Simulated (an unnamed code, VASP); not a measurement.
# Si (amorphous Si) in two plane-wave programs

One calculation is typed for both programs; each brings its own data sets. How far apart do they land? The cell is taken from a series of runs on this material, whose earlier steps may have relaxed, scaled, displaced or heated it; both programs get it as it stands.

Calculated with the unnamed code; plane waves, with VASP 6.6.1 beside it; PBE.

## Step 1: Set-up

The cell holds 169 atoms: 169 Si. Its edges and angles: a = 15.231 Å, b = 15.235 Å, c = 15.074 Å, α = 89.8°, β = 89.6°, γ = 88.1°. As first built, before any earlier steps moved the atoms or strained the cell (in the runner's words): 169 atoms (169 Si) placed at random at 2.26 g/cm^3, melted at 2500 K for 20 ps at fixed volume with the modified Tersoff potential (Kumagai, Izumi, Hara and Sakai, Comput. Mater. Sci. 39, 457 (2007)). Quenched from 2500 K to 300 K at 20 K/ps and fixed volume, held 5 ps. The density is a measured one.

## Step 2: unnamed code: single point, PBE

The unnamed code runs on its default PAW (the set named soft_2) files.

A single point takes one fixed geometry, so differences don't come from the geometry; what else differs is listed under the comparison.

Contents of input.yaml:

```yaml
crystal:
  lattice:
    - [15.22919, 0.24682, 0.0478]
    - [0.24682, 15.23328, 0.02726]
    - [0.0478, 0.02726, 15.07424]
  atoms:
    - { symbol: Si, position: [0.94771, 0.86615, 0.33504] }
    - { symbol: Si, position: [0.31643, 0.97114, 0.30202] }
    - { symbol: Si, position: [0.15111, 0.48438, 0.68563] }
    - { symbol: Si, position: [0.72117, 0.79639, 0.49016] }
    - { symbol: Si, position: [0.43808, 0.63262, 0.84988] }
    - { symbol: Si, position: [0.49003, 0.39027, 0.92356] }
    - { symbol: Si, position: [0.60767, 0.01579, 0.47445] }
    - { symbol: Si, position: [0.52756, 0.45487, 0.37925] }
    - { symbol: Si, position: [0.25187, 0.8703, 0.64524] }
    - { symbol: Si, position: [0.19732, 0.264, 0.0388] }
    - { symbol: Si, position: [0.90762, 0.50795, 0.04856] }
    - { symbol: Si, position: [0.61834, 0.68692, 0.68893] }
    - { symbol: Si, position: [0.73747, 0.31241, 0.44951] }
    - { symbol: Si, position: [0.12876, 0.12572, 0.33281] }
    - { symbol: Si, position: [0.9422, 0.64988, 0.10112] }
    - { symbol: Si, position: [0.87412, 0.52744, 0.71106] }
    - { symbol: Si, position: [0.33362, 0.18486, 0.41697] }
    - { symbol: Si, position: [0.34658, 0.02941, 0.44259] }
    - { symbol: Si, position: [0.99164, 0.35355, 0.528] }
    - { symbol: Si, position: [0.47262, 0.74132, 0.95593] }
    - { symbol: Si, position: [0.90159, 0.47211, 0.30464] }
    - { symbol: Si, position: [0.56488, 0.99112, 0.87015] }
    - { symbol: Si, position: [0.77584, 0.43164, 0.88009] }
    - { symbol: Si, position: [0.64567, 0.58042, 0.00015] }
    - { symbol: Si, position: [0.75937, 0.51638, 0.33849] }
    - { symbol: Si, position: [0.93075, 0.49378, 0.56893] }
    - { symbol: Si, position: [0.37847, 0.24791, 0.71658] }
    - { symbol: Si, position: [0.84837, 0.68932, 0.88324] }
    - { symbol: Si, position: [0.13788, 0.88174, 0.45155] }
    - { symbol: Si, position: [0.18261, 0.17165, 0.84243] }
[... 133 atom lines left out ...]
    - { symbol: Si, position: [0.32146, 0.07314, 0.18516] }
    - { symbol: Si, position: [0.72336, 0.94395, 0.26075] }
    - { symbol: Si, position: [0.80086, 0.1669, 0.79398] }
    - { symbol: Si, position: [0.20749, 0.94517, 0.77807] }
    - { symbol: Si, position: [0.59335, 0.12385, 0.35961] }
    - { symbol: Si, position: [0.35893, 0.28201, 0.56343] }
kpoints:
  mp_grid: { grid: [1, 1, 1] }
hamiltonian:
  xc: pbe
scf:
  occupations: { method: gaussian, width: 0.025 }
output:
  forces: true
  stress: true
  populations: true
  dos:
    method: { smearing: { sigma: 0.1 } }
    de: 0.1
    projected: { site_lists: { Si: [Si] } }
  eigenvalues: true
  write_density: true
  write_potential: true
  volumetric_format: npy
  elf: true
```

On the command line:

```console
> dft run input.yaml --threads 4 --pin off --max-ram 15872MiB --backend cpu --events-out ev --progress --plain --runs-dir out
```

Numbers of over 12 decimals in the logs are rounded to 6 here.

What it wrote:

```text
Engine: dft, aarch64-unknown-linux-gnu
Pseudopotentials: kind: paw
Pseudopotential: Si, paw, valence charge 4, recommended cutoff 420 eV (normal), Si.paw
Functional definition: PBE
  parameter kappa = 0.804
  parameter beta = 0.066725
  exchange = pbe_x(kappa = kappa, mu = beta*pi^2/3)
  correlation = pbe_c(beta = beta)
Crystal: 169 atoms, lattice volume = 3496.117 Å³
Basis set: ecut = 420 eV, 68405 PW (Γ), exchange–correlation on 216×216×216 points (8 copies of the dense FFT grid, shifted against one another)
Bands: 507, of which v1, the nominal top of the filled ones, is band 338 counted from 1 (337 counted from 0)
Symmetry: 1 space group operations
Space group: P1 (ITA 1), of the structure as read, at distance tolerance 1.5e-4 Å
k-points: 1
Non-local potential: Si, projectors of the file, l = 0: 2, l = 1: 2, l = 2: 2
PAW form: soft (Blöchl's): semilocal exchange-correlation on the pseudo side does not see the compensation charge
PAW one-centre angular grid: Si, 110 points (default); XC on 64 Gauss nodes
Initial density: superposition of atomic densities (neutral atoms: chi_scale 0, normalization atom), corrected by the library's trained network
Initial wavefunctions: pseudopotential atomic-orbital guess
Functional: x = pbe(κ = 0.804, μ = 0.219515), c = pbe(β = 0.066725)
SCF iter   1: F=—  HF=-107411.241882 eV  |F-HF|=—  |Δ(HF+E_count)|=         —  Δρ=3.51e-3  dr2=1.89e0  ethr=1.77e-3  ⟨swp⟩=6.0  Hψ=2346  notcnv=0  defer=80
preconditioner: auto → Resta (q_TF=auto, 2.075 Å⁻¹)  ε∞=5.7  [insulator: Δε(μ)=0.173 eV  Ē_g=7.559 eV  σ=0.025 eV  W_gap=1.00  n_scr=506 (ndim 8)  ℏωp=16.3 eV  f_vac=0.006  D(μ)=0.00/eV (n_scr^D=0)  ε∞_Penn≈5.7]
SCF iter   2: F=—  HF=-107411.054892 eV  |F-HF|=—  |Δ(HF+E_count)|=   1.87e-1  Δρ=1.81e-3  dr2=2.93e-1  ethr=2.80e-4  ⟨swp⟩=2.0  Hψ=585  notcnv=0  defer=132
SCF iter   3: F=—  HF=-107411.025174 eV  |F-HF|=—  |Δ(HF+E_count)|=   2.97e-2  Δρ=4.52e-4  dr2=1.18e-2  ethr=4.33e-5  ⟨swp⟩=3.0  Hψ=663  notcnv=0  defer=161
SCF iter   4: F=—  HF=-107411.029462 eV  |F-HF|=—  |Δ(HF+E_count)|=   4.29e-3  Δρ=1.33e-4  dr2=2.27e-3  ethr=1.74e-6  ⟨swp⟩=2.0  Hψ=526  notcnv=0  defer=161
SCF iter   5: F=—  HF=-107411.030685 eV  |F-HF|=—  |Δ(HF+E_count)|=   1.22e-3  Δρ=5.41e-5  dr2=4.71e-4  ethr=3.36e-7  ⟨swp⟩=2.0  Hψ=526  notcnv=0  defer=161
SCF iter   6: F=—  HF=-107411.030960 eV  |F-HF|=—  |Δ(HF+E_count)|=   2.74e-4  Δρ=2.00e-5  dr2=6.59e-5  ethr=6.96e-8  ⟨swp⟩=2.0  Hψ=547  notcnv=0  defer=161
SCF iter   7: F=—  HF=-107411.032510 eV  |F-HF|=—  |Δ(HF+E_count)|=   1.55e-3  Δρ=6.62e-6  dr2=6.28e-6  ethr=9.75e-9  ⟨swp⟩=2.0  Hψ=839  notcnv=0  defer=161
SCF iter   8: F=—  HF=-107411.032516 eV  |F-HF|=—  |Δ(HF+E_count)|=   5.66e-6  Δρ=2.56e-6  dr2=1.05e-6  ethr=9.28e-10  ⟨swp⟩=2.0  Hψ=560  notcnv=0  defer=161
SCF iter   9: F=-107411.032517 eV  HF=-107411.032517 eV  |F-HF|=4.05e-8  |Δ(HF+E_count)|=   7.80e-7  Δρ=8.61e-7  dr2=8.99e-8  ethr=1.48e-11  ⟨swp⟩=21.0  Hψ=4937  notcnv=0
SCF 1 converged in 9 iterations: F = -107411.032517 eV  dr2 = 8.99e-8
  greatest PAW one-centre occupation: 0.690 electrons in one spin orbital (limit 2), on the Si atom at site 159 (counted from 0), in its partial waves of l = 0
SCF converged after 9 iterations
Free energy (F): -107411.032517 eV
Harris-Foulkes:  -107411.032517 eV  (|F-HF|=4.05e-8)
Internal energy: -107411.032292 eV  (E = F + TS)
E sigma→0 (E₀):  -107411.032404 eV
Entropy (-TS):   -0.000225 eV (-0.001 meV/atom)
Fermi energy:    6.031734 eV
--- Per-component energies (eV) ---
  E_band       = 620.001071
  E_kinetic    = 6751.353353
  E_local      = -6045.343359  (includes V_loc(G=0)·N_el)
  E_nonlocal   = 4366.572330
  E_hartree    = 1904.071952
  E_xc         = -9300.000073
  E_vxc        = -7862.916373  (∫ρ·V_xc dr)
  E_paw        = -86637.676807  (= ΣΔE_a)
  E_vpaw       = -397.811310  (= ΣTr[D̂ρ^β])
  E_aug_tail   = 0.001068  (compensation charges beyond the density's cutoff)
  E_ewald      = -18450.010757
  E_smearing   = -0.000225  (= −TS)
  E_closure    = 0.000000  (closes the sum)
  Σ components = -107411.032517   (vs F -107411.032517, Δ=0.00e0)
--- Forces (eV/Å), atoms counted from 1 ---
  atom   1  Si     0.00451084    -0.00178887     0.00169774
  atom   2  Si     0.00293922     0.00102644     0.00333414
  atom   3  Si    -0.00070615     0.00983299    -0.00125857
  atom   4  Si    -0.00259180    -0.00033901    -0.00009212
  atom   5  Si    -0.00037543     0.00295444    -0.00649545
  atom   6  Si     0.00087423     0.00532373     0.00268610
  atom   7  Si    -0.00456600     0.00516396     0.00486632
  atom   8  Si    -0.00980409     0.00485357     0.00262887
  atom   9  Si     0.00022705     0.00643195     0.00150412
  atom  10  Si     0.00456972     0.00291169    -0.00138549
  atom  11  Si     0.00239046    -0.00007024    -0.00039398
  atom  12  Si    -0.00241029    -0.00137273     0.00333914
[...]
--- Stress (GPa, compression-positive) ---
       -0.017246      -0.006352       0.005343
       -0.006352       0.006665       0.004389
        0.005343       0.004389       0.021739
  P = ⅓ Tr σ = 0.0037 GPa (0.037 kbar)
--- Band table (eV) ---
  k-point 0: bands = [... 334 lower, 5.7544, 5.8541, 5.9223, 5.9768, 6.0867, 6.1219, 6.2623, 6.3584, ... 165 higher]
--- Löwdin populations: 169 sites ---
  site symbol       q [e]
     0     Si      3.9503
     1     Si      3.9553
     2     Si      3.8913
     3     Si      4.0048
     4     Si      3.9655
     5     Si      3.9611
     6     Si      3.9729
     7     Si      3.8917
     8     Si      3.9099
     9     Si      3.9541
    10     Si      3.9619
    11     Si      3.9547
    12     Si      3.9644
    13     Si      3.9872
    14     Si      3.9302
    15     Si      3.9195
    16     Si      3.9788
    17     Si      3.9617
    18     Si      3.9516
    19     Si      3.9399
    20     Si      3.9737
    21     Si      3.9105
    22     Si      3.9276
    23     Si      3.9595
[...]
161     Si      3.9686
   162     Si      3.9703
   163     Si      3.9702
   164     Si      3.9596
   165     Si      3.9536
   166     Si      3.9669
   167     Si      3.9248
   168     Si      3.9286
  spilling = 0.011398 (of n_electrons = 676.000000)
```

Elapsed: 99 s, on 4 threads of Arm Neoverse V1, shared host; peak memory 4.5 GiB.

In the SCF lines HF is the Harris–Foulkes energy and dr2 the Hartree energy of the density residual, in eV; the loop may stop once dr2 is under the threshold and the program's other checks hold. Hψ counts applications of the Hamiltonian.

## Step 3: VASP: single point, PBE

The same cell, functional, mesh and smearing now go to VASP, with its own data sets.

Lines of VASP's logs that name or quote its potential files are left out.

Contents of INCAR:

```
SYSTEM = Si
PREC = Accurate
ENCUT = 500
EDIFF = 1E-06
NELM = 120
ISMEAR = 0
SIGMA = 0.025
LREAL = Auto
ALGO = Normal
GGA = PE
NBANDS = 456
LORBIT = 11
LWAVE = .FALSE.
LCHARG = .FALSE.
ISIF = 2
LASPH = .TRUE.
GGA_COMPAT = .FALSE.
EFERMI = MIDGAP
```

Contents of POSCAR:

```
Si
1.0
   15.2291900000      0.2468200000      0.0478000000
    0.2468200000     15.2332800000      0.0272600000
    0.0478000000      0.0272600000     15.0742400000
Si
169
Direct
    0.9477100000      0.8661500000      0.3350400000
    0.3164300000      0.9711400000      0.3020200000
    0.1511100000      0.4843800000      0.6856300000
    0.7211700000      0.7963900000      0.4901600000
    0.4380800000      0.6326200000      0.8498800000
    0.4900300000      0.3902700000      0.9235600000
    0.6076700000      0.0157900000      0.4744500000
    0.5275600000      0.4548700000      0.3792500000
    0.2518700000      0.8703000000      0.6452400000
    0.1973200000      0.2640000000      0.0388000000
    0.9076200000      0.5079500000      0.0485600000
    0.6183400000      0.6869200000      0.6889300000
    0.7374700000      0.3124100000      0.4495100000
    0.1287600000      0.1257200000      0.3328100000
    0.9422000000      0.6498800000      0.1011200000
    0.8741200000      0.5274400000      0.7110600000
    0.3336200000      0.1848600000      0.4169700000
    0.3465800000      0.0294100000      0.4425900000
    0.9916400000      0.3535500000      0.5280000000
    0.4726200000      0.7413200000      0.9559300000
    0.9015900000      0.4721100000      0.3046400000
    0.5648800000      0.9911200000      0.8701500000
    0.7758400000      0.4316400000      0.8800900000
    0.6456700000      0.5804200000      0.0001500000
    0.7593700000      0.5163800000      0.3384900000
    0.9307500000      0.4937800000      0.5689300000
    0.3784700000      0.2479100000      0.7165800000
    0.8483700000      0.6893200000      0.8832400000
    0.1378800000      0.8817400000      0.4515500000
    0.1826100000      0.1716500000      0.8424300000
[... 133 atom lines left out ...]
    0.3214600000      0.0731400000      0.1851600000
    0.7233600000      0.9439500000      0.2607500000
    0.8008600000      0.1669000000      0.7939800000
    0.2074900000      0.9451700000      0.7780700000
    0.5933500000      0.1238500000      0.3596100000
    0.3589300000      0.2820100000      0.5634300000
```

Contents of KPOINTS:

```
Automatic mesh
0
Gamma
1 1 1
0 0 0
```

PAW data sets: Si (PBE family, release 64).

On the command line:

```console
> export OMP_NUM_THREADS=3
> mpirun -np 1 vasp_gam
```

What it wrote:

```text
[banner, memory and clock lines left out]
running    1 mpi-ranks, on    1 nodes
[...]
Offloading initialized ...    1 GPUs detected
[...]
LDA part: xc-table for (Slater+PW92), standard interpolation
 POSCAR, INCAR and KPOINTS ok, starting setup
[...]
entering main loop
       N       E                     dE             d eps       ncg     rms          rms(c)
DAV:   1     0.322200137788E+04    0.32220E+04   -0.28599E+05   912   0.127E+03
DAV:   2    -0.473501539833E+03   -0.36955E+04   -0.34694E+04  1136   0.212E+02
DAV:   3    -0.878576512286E+03   -0.40507E+03   -0.39238E+03  1144   0.611E+01
DAV:   4    -0.892867367545E+03   -0.14291E+02   -0.14117E+02  1136   0.133E+01
[...]
DAV:  18    -0.875868427578E+03   -0.24691E-05   -0.15768E-06   728   0.164E-03    0.172E-03
DAV:  19    -0.875868428674E+03   -0.10955E-05   -0.87657E-07   688   0.132E-03    0.723E-04
DAV:  20    -0.875868428814E+03   -0.14016E-06   -0.16204E-07   560   0.581E-04
   1 F= -.87586843E+03 E0= -.87586832E+03  d E =-.213511E-03
```

Parts of OUTCAR (step 3):

```text
  FREE ENERGIE OF THE ION-ELECTRON SYSTEM (eV)
  ---------------------------------------------------
  free  energy   TOTEN  =      -875.8684288137 eV

  energy  without entropy=     -875.8682153029  energy(sigma->0) =     -875.86832206
```

The run ends at a pressure of -0.07 GPa, with forces up to 0.046 eV/Å.

## Step 4: Comparison

Known differences besides the potentials themselves: the cutoff is 420 eV in the unnamed code and 500 eV in VASP (PREC = Accurate, projectors in real space). Total energies have different zeros and are not compared.

Both answers:

| quantity | unnamed code | VASP | difference |
| --- | --- | --- | --- |
| pressure (GPa) | 0.00 | -0.07 | +0.07 |
| gap on the k mesh (eV) | 0.110 | 0.111 | -0.001 |

The largest component of a force difference here is 10 meV/Å. A gap on the mesh is an upper bound, since the band edges may lie between its points.

## Step 5: Outcome

```json
{
  "difference in gap on the k mesh (single point, PBE)": "-5.8e-4 eV"
}
```

In words: The difference in gap on the k mesh is -5.8e-4 eV (single point, PBE), within the 0.08 eV picked in this series as the mark of a large difference. Such differences can come from data sets, numerical settings and the points named under the comparisons, not from the functional's error against experiment.

[Lines on the potential files, build, host, timing and source positions are cut from VASP's logs without a mark.]

[Logs are printed without paths, hosts, clocks, repeated set-up lines and the standing remarks that a program may print on its own settings, such as how far it seeks lower states.]

[Hosts, paths, dates, database ids (printed as entryN), source tags and the programs' standing remarks are cut or masked in the printed files.]

[VASP runs that did not converge can be left out without a line of their own.]
